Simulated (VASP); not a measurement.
# GW-BSE spectrum of SnS2 (Berndtite-2T), part 2 of 4

What does the electron-hole attraction do to the spectrum of SnS2 (Berndtite-2T)? The cell is of the CdI2 type, one of the forms listed for this formula. The start is a cell from a database of measured crystal structures.

VASP 6.6.1, plane waves and PAW; the level of theory is named at each step.

So far. Step 2 (Relaxation): At LDA, with these data sets, the largest force is down to 7.2e-4 eV/Å.

The database entry behind the starting cell differs from later determinations by our own check (c about 0.5 % short), so it need not match the best structure at ambient conditions.

## Step 3: Ground state

This step: LDA; plane waves and PAW (Sn_d_GW, S_GW) (VASP 6.6.1).

The orbitals come from a self-consistent LDA run with a tight EDIFF and a narrow smearing. KPOINTS_OPT adds the bands along a path, which shows whether the mesh holds the band edges.

File INCAR:

```
SYSTEM = SnS2
PREC = Accurate
ENCUT = 300
EDIFF = 1E-08
NELM = 100
ISMEAR = 0
SIGMA = 0.01
LREAL = .FALSE.
ALGO = Normal
GGA = CA
NBANDS = 19
LORBIT = 11
LWAVE = .TRUE.
LCHARG = .FALSE.
KPAR = 8
```

File POSCAR:

```
SnS2
1.0
    3.6390000000      0.0000000000      0.0000000000
   -1.8195000000      3.1514664444      0.0000000000
    0.0000000000      0.0000000000      5.8680000000
Sn S
1 2
Direct
    0.0000000000      0.0000000000      0.0000000000
    0.6666666667      0.3333333333      0.7495504682
    0.3333333333      0.6666666667      0.2504495318
```

File KPOINTS:

```
Automatic mesh
0
Gamma
6 6 4
0 0 0
```

File KPOINTS_OPT:

```
Line mode
12
Line-mode
Reciprocal
  0.00000000   0.00000000   0.00000000 GAMMA
  0.50000000   0.00000000   0.00000000 M

  0.50000000   0.00000000   0.00000000 M
  0.33333333   0.33333333   0.00000000 K

  0.33333333   0.33333333   0.00000000 K
  0.00000000   0.00000000   0.00000000 GAMMA

  0.00000000   0.00000000   0.00000000 GAMMA
  0.00000000   0.00000000   0.50000000 A

  0.00000000   0.00000000   0.50000000 A
  0.50000000   0.00000000   0.50000000 L

  0.50000000   0.00000000   0.50000000 L
  0.33333333   0.33333333   0.50000000 H

  0.33333333   0.33333333   0.50000000 H
  0.00000000   0.00000000   0.50000000 A

  0.50000000   0.00000000   0.50000000 L
  0.50000000   0.00000000   0.00000000 M

  0.33333333   0.33333333   0.00000000 K
  0.33333333   0.33333333   0.50000000 H
```

The projector-augmented-wave data sets are Sn_d_GW and S_GW (LDA family, release 64).

Started as:

```console
mpirun -np 8 vasp_std
```

The program printed:

```text
[banner, memory and clock lines left out]
running    8 mpi-ranks, on    1 nodes
 distrk:  each k-point on    1 cores,    8 groups
 distr:  one band on    1 cores,    1 groups

 POSCAR found type information on POSCAR SnS
 POSCAR found :  2 types and       3 ions
 [... a notice as in an earlier step ...]

 LDA part: xc-table for (Slater(with rela. corr.)+CA(PZ))
 , standard interpolation
 POSCAR, INCAR and KPOINTS ok, starting setup
 FFT: planning ... GRIDC
 FFT: planning ... GRID_SOFT
 FFT: planning ... GRID
 WAVECAR not read
 entering main loop
       N       E                     dE             d eps       ncg     rms          rms(c)
DAV:   1     0.141995981951E+03    0.14200E+03   -0.86778E+03  1297   0.383E+03
DAV:   2    -0.305475980595E+01   -0.14505E+03   -0.13927E+03  1517   0.658E+02
DAV:   3    -0.152296963858E+02   -0.12175E+02   -0.12090E+02  1484   0.110E+02
DAV:   4    -0.155550373262E+02   -0.32534E+00   -0.32479E+00  1586   0.141E+01
DAV:   5    -0.155710040571E+02   -0.15967E-01   -0.15964E-01  1422   0.253E+00    0.914E+00
DAV:   6    -0.150839248035E+02    0.48708E+00   -0.97220E-01  1512   0.307E+01    0.564E+00
DAV:   7    -0.150309526914E+02    0.52972E-01   -0.23945E-01  1274   0.632E+00    0.207E+00
DAV:   8    -0.150265813158E+02    0.43714E-02   -0.26295E-02  1234   0.411E+00    0.135E-01
DAV:   9    -0.150260571222E+02    0.52419E-03   -0.43162E-03  1398   0.160E+00    0.796E-02
DAV:  10    -0.150260962241E+02   -0.39102E-04   -0.76316E-04  1484   0.236E-01    0.257E-02
DAV:  11    -0.150260891560E+02    0.70680E-05   -0.75499E-05  1418   0.100E-01    0.155E-02
DAV:  12    -0.150260887264E+02    0.42960E-06   -0.63711E-06  1225   0.331E-02    0.441E-03
DAV:  13    -0.150260884923E+02    0.23413E-06   -0.18827E-06  1452   0.226E-02    0.104E-03
DAV:  14    -0.150260885144E+02   -0.22083E-07   -0.20430E-07  1232   0.459E-03    0.708E-04
DAV:  15    -0.150260885090E+02    0.53537E-08   -0.79730E-09   790   0.288E-03
   1 F= -.15026089E+02 E0= -.15026089E+02  d E =-.185967E-77
 Start KPOINTS_OPT (optional k-point list driver)
k-point batch [1-24\108]
       N       E                     dE             ncg
DAV:   1    -0.932261503717E+03   -0.13526E+05     1278
DAV:   2    -0.433719743156E+04   -0.34049E+04     1544
DAV:   3    -0.461464959632E+04   -0.27745E+03     1456
DAV:   4    -0.462195300798E+04   -0.73034E+01     1560
DAV:   5    -0.462236991806E+04   -0.41691E+00     1418
DAV:   6    -0.462239135293E+04   -0.21435E-01     1626
DAV:   7    -0.462239160527E+04   -0.25234E-03     1304
DAV:   8    -0.462239161389E+04   -0.86137E-05     1602
DAV:   9    -0.462239161416E+04   -0.27297E-06     1274
DAV:  10    -0.462239161417E+04   -0.62100E-08     1128
[...]
k-point batch [97-108\108]
       N       E                     dE             ncg
DAV:   1     0.782111042386E+04   -0.92423E+04      613
DAV:   2     0.609761087297E+04   -0.17235E+04      770
DAV:   3     0.595303738991E+04   -0.14457E+03      761
DAV:   4     0.594930493983E+04   -0.37325E+01      813
DAV:   5     0.594912592288E+04   -0.17902E+00      736
DAV:   6     0.594911644271E+04   -0.94802E-02      821
DAV:   7     0.594911635773E+04   -0.84979E-04      704
DAV:   8     0.594911635423E+04   -0.34961E-05      794
DAV:   9     0.594911635412E+04   -0.11768E-06      720
DAV:  10     0.594911635411E+04   -0.29286E-08      514
 writing wavefunctions
```

Elapsed: 4.8 s, on 8 MPI ranks of Intel Xeon 6975P-C (Granite Rapids), shared host; peak memory 1.3 GiB; 34 s of CPU time.

OUTCAR, selected parts (step 3):

```text
The static configuration has the point symmetry D_3d.

 Found     24 irreducible k-points:

   k-points           NKPTS =     24   k-points in BZ     NKDIM =     24   number of bands    NBANDS=     19

   dimension x,y,z NGX =    24 NGY =   24 NGZ =   36
   dimension x,y,z NGXF=    48 NGYF=   48 NGZF=   72

   ENCUT  =  300.0 eV  22.05 Ry    4.70 a.u.   5.14  5.14  8.29*2*pi/ulx,y,z

   NELECT =      26.0000    total number of electrons

 E-fermi :   3.8422

 k-point     1 :       0.0000    0.0000    0.0000
  band No.  band energies     occupation
    ...
      9       3.0399      2.00000
     10       3.0399      2.00000
     11       3.3410      2.00000
     12       3.3410      2.00000
     13       3.7122      2.00000
     14       5.4549      0.00000
     15       7.1560      0.00000
     16       8.9831      0.00000
     17       8.9831      0.00000
     18      12.5079      0.00000
    ...

 k-point     2 :       0.1667    0.0000    0.0000
  band No.  band energies     occupation
    ...
      9       1.1065      2.00000
     10       2.2595      2.00000
     11       2.2599      2.00000
     12       3.5802      2.00000
     13       3.6674      2.00000
     14       6.4793      0.00000
     15       7.9755      0.00000
     16       9.0358      0.00000
     17       9.4695      0.00000
     18      11.4404      0.00000
    ...

  Total       -0.5351964     -0.5351964     -0.6640750      0.0000000      0.0000000      0.0000000
  in kB      -12.7420393    -12.7420393    -15.8104006      0.0000000      0.0000000      0.0000000
  external PRESSURE =     -13.7648264 kB  Pullay stress =       0.0000000 kB

  energy-cutoff  :      300.00
  volume of cell :       67.30
      direct lattice vectors                 reciprocal lattice vectors
     3.639000000  0.000000000  0.000000000     0.274800769  0.158656298  0.000000000
    -1.819500000  3.151466444  0.000000000     0.000000000  0.317312596  0.000000000
     0.000000000  0.000000000  5.868000000     0.000000000  0.000000000  0.170415815

 POSITION                                       TOTAL-FORCE (eV/Angst)
 -----------------------------------------------------------------------------------
      0.00000      0.00000      0.00000         0.000000      0.000000      0.000000
      1.81950      1.05049      4.39836         0.000000     -0.000000      0.020823
     -0.00000      2.10098      1.46964        -0.000000      0.000000     -0.020823
 -----------------------------------------------------------------------------------
    total drift:                               -0.000000      0.000000      0.000000

  FREE ENERGIE OF THE ION-ELECTRON SYSTEM (eV)
  ---------------------------------------------------
  free  energy   TOTEN  =       -15.0260885090 eV

  energy  without entropy=      -15.0260885090  energy(sigma->0) =      -15.02608851

 total charge
# of ion       s       p       d       f       tot
--------------------------------------------------
    1        0.978   1.011  10.241   0.052  12.282
    2        1.364   2.294   0.031   0.000   3.689
    3        1.364   2.294   0.031   0.000   3.689
--------------------------------------------------
tot          3.705   5.599  10.304   0.052  19.660

[... 3 parts as in an earlier step ...]

[... 6 further parts left out ...]
```

Numbers from this step:

* free energy (TOTEN): -15.03 eV
* Fermi energy: 3.842 eV
* pressure: -1.376 GPa
* least gap on mesh and path: 1.242 eV
* least direct gap on mesh and path: 1.743 eV

The highest empty bands on the path are converged less tightly, to about 0.1 eV. The electronic bands at the labelled points (eV, zero at the valence-band top; v1 is the highest filled band, c1 the lowest empty one):

```tsv
point	v4	v3	v2	v1	c1	c2	c3	c4
Γ	-0.69	-0.38	-0.38	-0.01	1.73	3.43	5.26	5.26
0.45 of the way	-2.06	-1.81	-0.15	-0.15	2.60	4.42	5.94	5.95
M	-2.84	-2.63	-1.13	-0.31	1.57	4.24	5.72	5.94
0.45 of the way	-3.20	-2.79	-1.16	-1.14	1.93	5.43	5.75	6.56
K	-3.65	-3.32	-1.50	-1.50	1.84	6.82	6.82	7.59
0.45 of the way	-3.50	-1.52	-1.39	-0.25	2.56	5.69	5.76	6.34
Γ	-0.69	-0.38	-0.38	-0.01	1.73	3.43	5.26	5.26
0.55 of the way	-0.74	-0.74	-0.29	-0.29	2.56	3.48	5.10	5.10
A	-0.78	-0.78	-0.24	-0.24	2.96	3.51	4.99	4.99
0.55 of the way	-1.89	-1.74	-1.33	-0.47	2.06	4.91	6.09	6.37
L	-2.46	-1.87	-0.80	-0.68	1.33	4.45	5.30	6.22
0.55 of the way	-3.66	-2.79	-0.58	-0.40	2.34	5.01	5.64	6.23
H	-4.20	-3.72	-0.37	-0.37	2.95	5.14	5.14	6.88
0.45 of the way	-2.87	-1.98	-0.84	-0.83	2.63	5.18	6.21	6.22
A	-0.78	-0.78	-0.24	-0.24	2.96	3.51	4.99	4.99
jump to L	-2.46	-1.87	-0.80	-0.68	1.33	4.45	5.30	6.22
0.55 of the way	-2.57	-2.50	-0.81	-0.47	1.31	4.32	6.05	6.28
M	-2.84	-2.63	-1.13	-0.31	1.57	4.24	5.72	5.94
jump to K	-3.65	-3.32	-1.50	-1.50	1.84	6.82	6.82	7.61
0.45 of the way	-3.93	-3.50	-1.00	-1.00	2.28	6.03	6.03	7.29
H	-4.20	-3.72	-0.37	-0.37	2.95	5.14	5.14	6.88
```

Of the projections kept (Sn, S), the largest for each band there; the rest of the weight can lie on other orbitals:

```tsv
point	v4	v3	v2	v1	c1	c2	c3	c4
Γ	S 0.78	S 0.89	S 0.89	S 0.90	S 0.53	Sn 0.60	Sn 0.72	Sn 0.72
M	S 0.78	S 0.67	S 0.86	S 0.90	Sn 0.50	Sn 0.56	S 0.63	Sn 0.59
K	S 0.68	S 0.63	S 0.90	S 0.90	S 0.52	S 0.61	S 0.61	Sn 0.50
Γ	S 0.78	S 0.89	S 0.89	S 0.90	S 0.53	Sn 0.60	Sn 0.72	Sn 0.72
A	S 0.80	S 0.80	S 0.89	S 0.89	S 0.55	Sn 0.62	Sn 0.74	Sn 0.74
L	S 0.66	S 0.75	S 0.87	S 0.90	Sn 0.50	S 0.63	Sn 0.63	Sn 0.50
```

The electronic bands as a text plot (rows in eV, shown from -7.4 to 5.0 only):

```
    4.7 |    +             ++        +++++ ++        +  +
    4.2 |  ++ ++++                  +     +           +  ++++
    3.7 |++                  +  ++++                   ++
    3.2 |                     ++  +++          +      +++
    2.7 |  ++            ++++    +   +       ++ ++++++         ++
    2.2 |++  +     +   ++    +  +     ++                     ++
    1.6 |     +++++ +++       ++        ++ ++              ++
    1.1 |                                 +              ++
    0.6 |
    0.1 |****             *****
   -0.4 |**  *****      **  ************** ********  ********   *
   -0.9 |***   *****   *  ** ********   ****     ************ **
   -1.5 | **       **** **       *  ****            ***      *
   -2.0 |  ***         **   *     ***  *****       * *****
   -2.5 |    *****     *   **        *  *****     * **   ****
   -3.0 |     ******* *   **          *     **   ***        *
   -3.5 |   **     ********            *      **** **        ****
   -4.0 |     *    ** ***                    **** *           ***
   -4.5 |      ****               ***   **   ** **    *** ***
   -5.1 |                        *   *    ***        *   *
   -5.6 |****              ******     **            *
   -6.1 |    *           **                        *
   -6.6 |     **        *               *        **
   -7.1 |       ********                 ********        ********
         Γ      M    K        Γ   A       L    H       A|L M|K  H
```

The cell has a gap of 1.24 eV on mesh and path. Spin-orbit coupling is left out, which can shift or reorder these edges.

## Step 4: Empty bands

The next step needs empty bands that the ground-state run didn't converge, so the Hamiltonian is diagonalised exactly for NBANDS bands, in a single step. LOPTICS writes the k-derivatives of the orbitals (WAVEDER), which give the long-wavelength limit of the screening.

File INCAR:

```
SYSTEM = SnS2
PREC = Accurate
ENCUT = 300
ISMEAR = 0
SIGMA = 0.01
LREAL = .FALSE.
GGA = CA
NBANDS = 160
ALGO = Exact
NELM = 1
LWAVE = .TRUE.
LCHARG = .FALSE.
LOPTICS = .TRUE.
NEDOS = 1000
CSHIFT = 0.1
```

POSCAR is that of step 3.

KPOINTS is that of step 3.

Started as:

```console
mpirun -np 8 vasp_std
```

The program printed:

```text
[banner, memory and clock lines left out]
running    8 mpi-ranks, on    1 nodes
 distrk:  each k-point on    8 cores,    1 groups
 distr:  one band on    1 cores,    8 groups

 POSCAR found type information on POSCAR SnS
 POSCAR found :  2 types and       3 ions
 [... a notice as in an earlier step ...]

 LDA part: xc-table for (Slater(with rela. corr.)+CA(PZ))
 , standard interpolation
 found WAVECAR, reading the header
  number of bands has changed, file:    19 present:   160
  trying to continue reading WAVECAR, but it might fail
 POSCAR, INCAR and KPOINTS ok, starting setup
 FFT: planning ... GRIDC
 FFT: planning ... GRID_SOFT
 FFT: planning ... GRID
 reading WAVECAR
 random initialization beyond band           19
 the WAVECAR file was read successfully
 initial charge from wavefunction
 entering main loop
       N       E                     dE             d eps       ncg     rms          rms(c)
DIA:   1    -0.150260885117E+02   -0.15026E+02    0.00000E+00     0   0.000E+00
   1 F= -.15026089E+02 E0= -.15026089E+02  d E =-.329612E-21
 writing wavefunctions
 optical routines
 imaginary and real dielectric function
 recalculating local potential from charge density
 direction            1
 direction            2
 direction            3
```

Run time: 5 s. Hardware: 8 MPI ranks; peak memory 1.4 GiB; 36 s of CPU time.

From OUTCAR (step 4):

```text
The static configuration has the point symmetry D_3d.

 Found     24 irreducible k-points:

   k-points           NKPTS =     24   k-points in BZ     NKDIM =     24   number of bands    NBANDS=    160

   NELECT =      26.0000    total number of electrons

 E-fermi :   3.7750

 k-point     1 :       0.0000    0.0000    0.0000
  band No.  band energies     occupation
    ...
      9       3.0399      2.00000
     10       3.0399      2.00000
     11       3.3411      2.00000
     12       3.3411      2.00000
     13       3.7123      2.00000
     14       5.4549      0.00000
     15       7.1560      0.00000
     16       8.9831      0.00000
     17       8.9831      0.00000
     18      12.5078      0.00000
    ...

 k-point     3 :       0.3333    0.0000    0.0000
  band No.  band energies     occupation
    ...
      9      -0.3456      2.00000
     10       0.9061      2.00000
     11       1.4174      2.00000
     12       3.2086      2.00000
     13       3.4945      2.00000
     14       5.6974      0.00000
     15       8.1995      0.00000
     16       9.7574      0.00000
     17       9.8477      0.00000
     18      10.7820      0.00000
    ...

  Total       -0.5340868     -0.5340868     -0.6640111      0.0000000      0.0000000      0.0000000
  in kB      -12.7156201    -12.7156201    -15.8088799      0.0000000      0.0000000      0.0000000
  external PRESSURE =     -13.7467067 kB  Pullay stress =       0.0000000 kB

 POSITION                                       TOTAL-FORCE (eV/Angst)
 -----------------------------------------------------------------------------------
      0.00000      0.00000      0.00000         0.000000      0.000000      0.000000
      1.81950      1.05049      4.39836        -0.000000     -0.000000      0.020685
     -0.00000      2.10098      1.46964         0.000000      0.000000     -0.020685
 -----------------------------------------------------------------------------------
    total drift:                               -0.000000      0.000000      0.000000

  FREE ENERGIE OF THE ION-ELECTRON SYSTEM (eV)
  ---------------------------------------------------
  free  energy   TOTEN  =       -15.0260885117 eV

  energy  without entropy=      -15.0260885117  energy(sigma->0) =      -15.02608851

 plasma frequency squared (from intraband transitions) (eV^2)
  --------------------------------------------------------------------------------------
       0.000       0.000      -0.000
       0.000       0.000      -0.000
       0.000      -0.000       0.000

[... 8 parts as in an earlier step ...]

[... 4 further parts left out ...]
```

The gap is read on the k-mesh alone, so it is an upper bound where the band edges lie off the mesh.

A gap read on the k-mesh alone can miss the band edges.

Numbers from this step:

```
gap on the k-mesh              : 1.295 eV
least direct gap on the k-mesh : 1.743 eV
```

WAVECAR now holds 160 bands for 26 electrons. Its independent-particle dielectric tensor has xx, yy, zz = 10.3, 10.3, 9.3 on this mesh, which isn't tested for convergence in mesh or bands and lacks local fields.

(Part 2 of 4 ends here.)

[Lines on the potential files, build, host, timing and source positions are cut from VASP's logs without a mark.]

[Logs are printed without paths, hosts, clocks, repeated set-up lines and the standing remarks that a program may print on its own settings, such as how far it seeks lower states.]

[Hosts, paths, dates, database ids (printed as entryN), source tags and the programs' standing remarks are cut or masked in the printed files.]

[Pressures printed for these runs are not shown converged in the cutoff: they can be off by several GPa and have the wrong sign.]

[In band tables of VASP the shares of atoms and orbitals are scaled to a sum of 1 inside the atoms' spheres.]
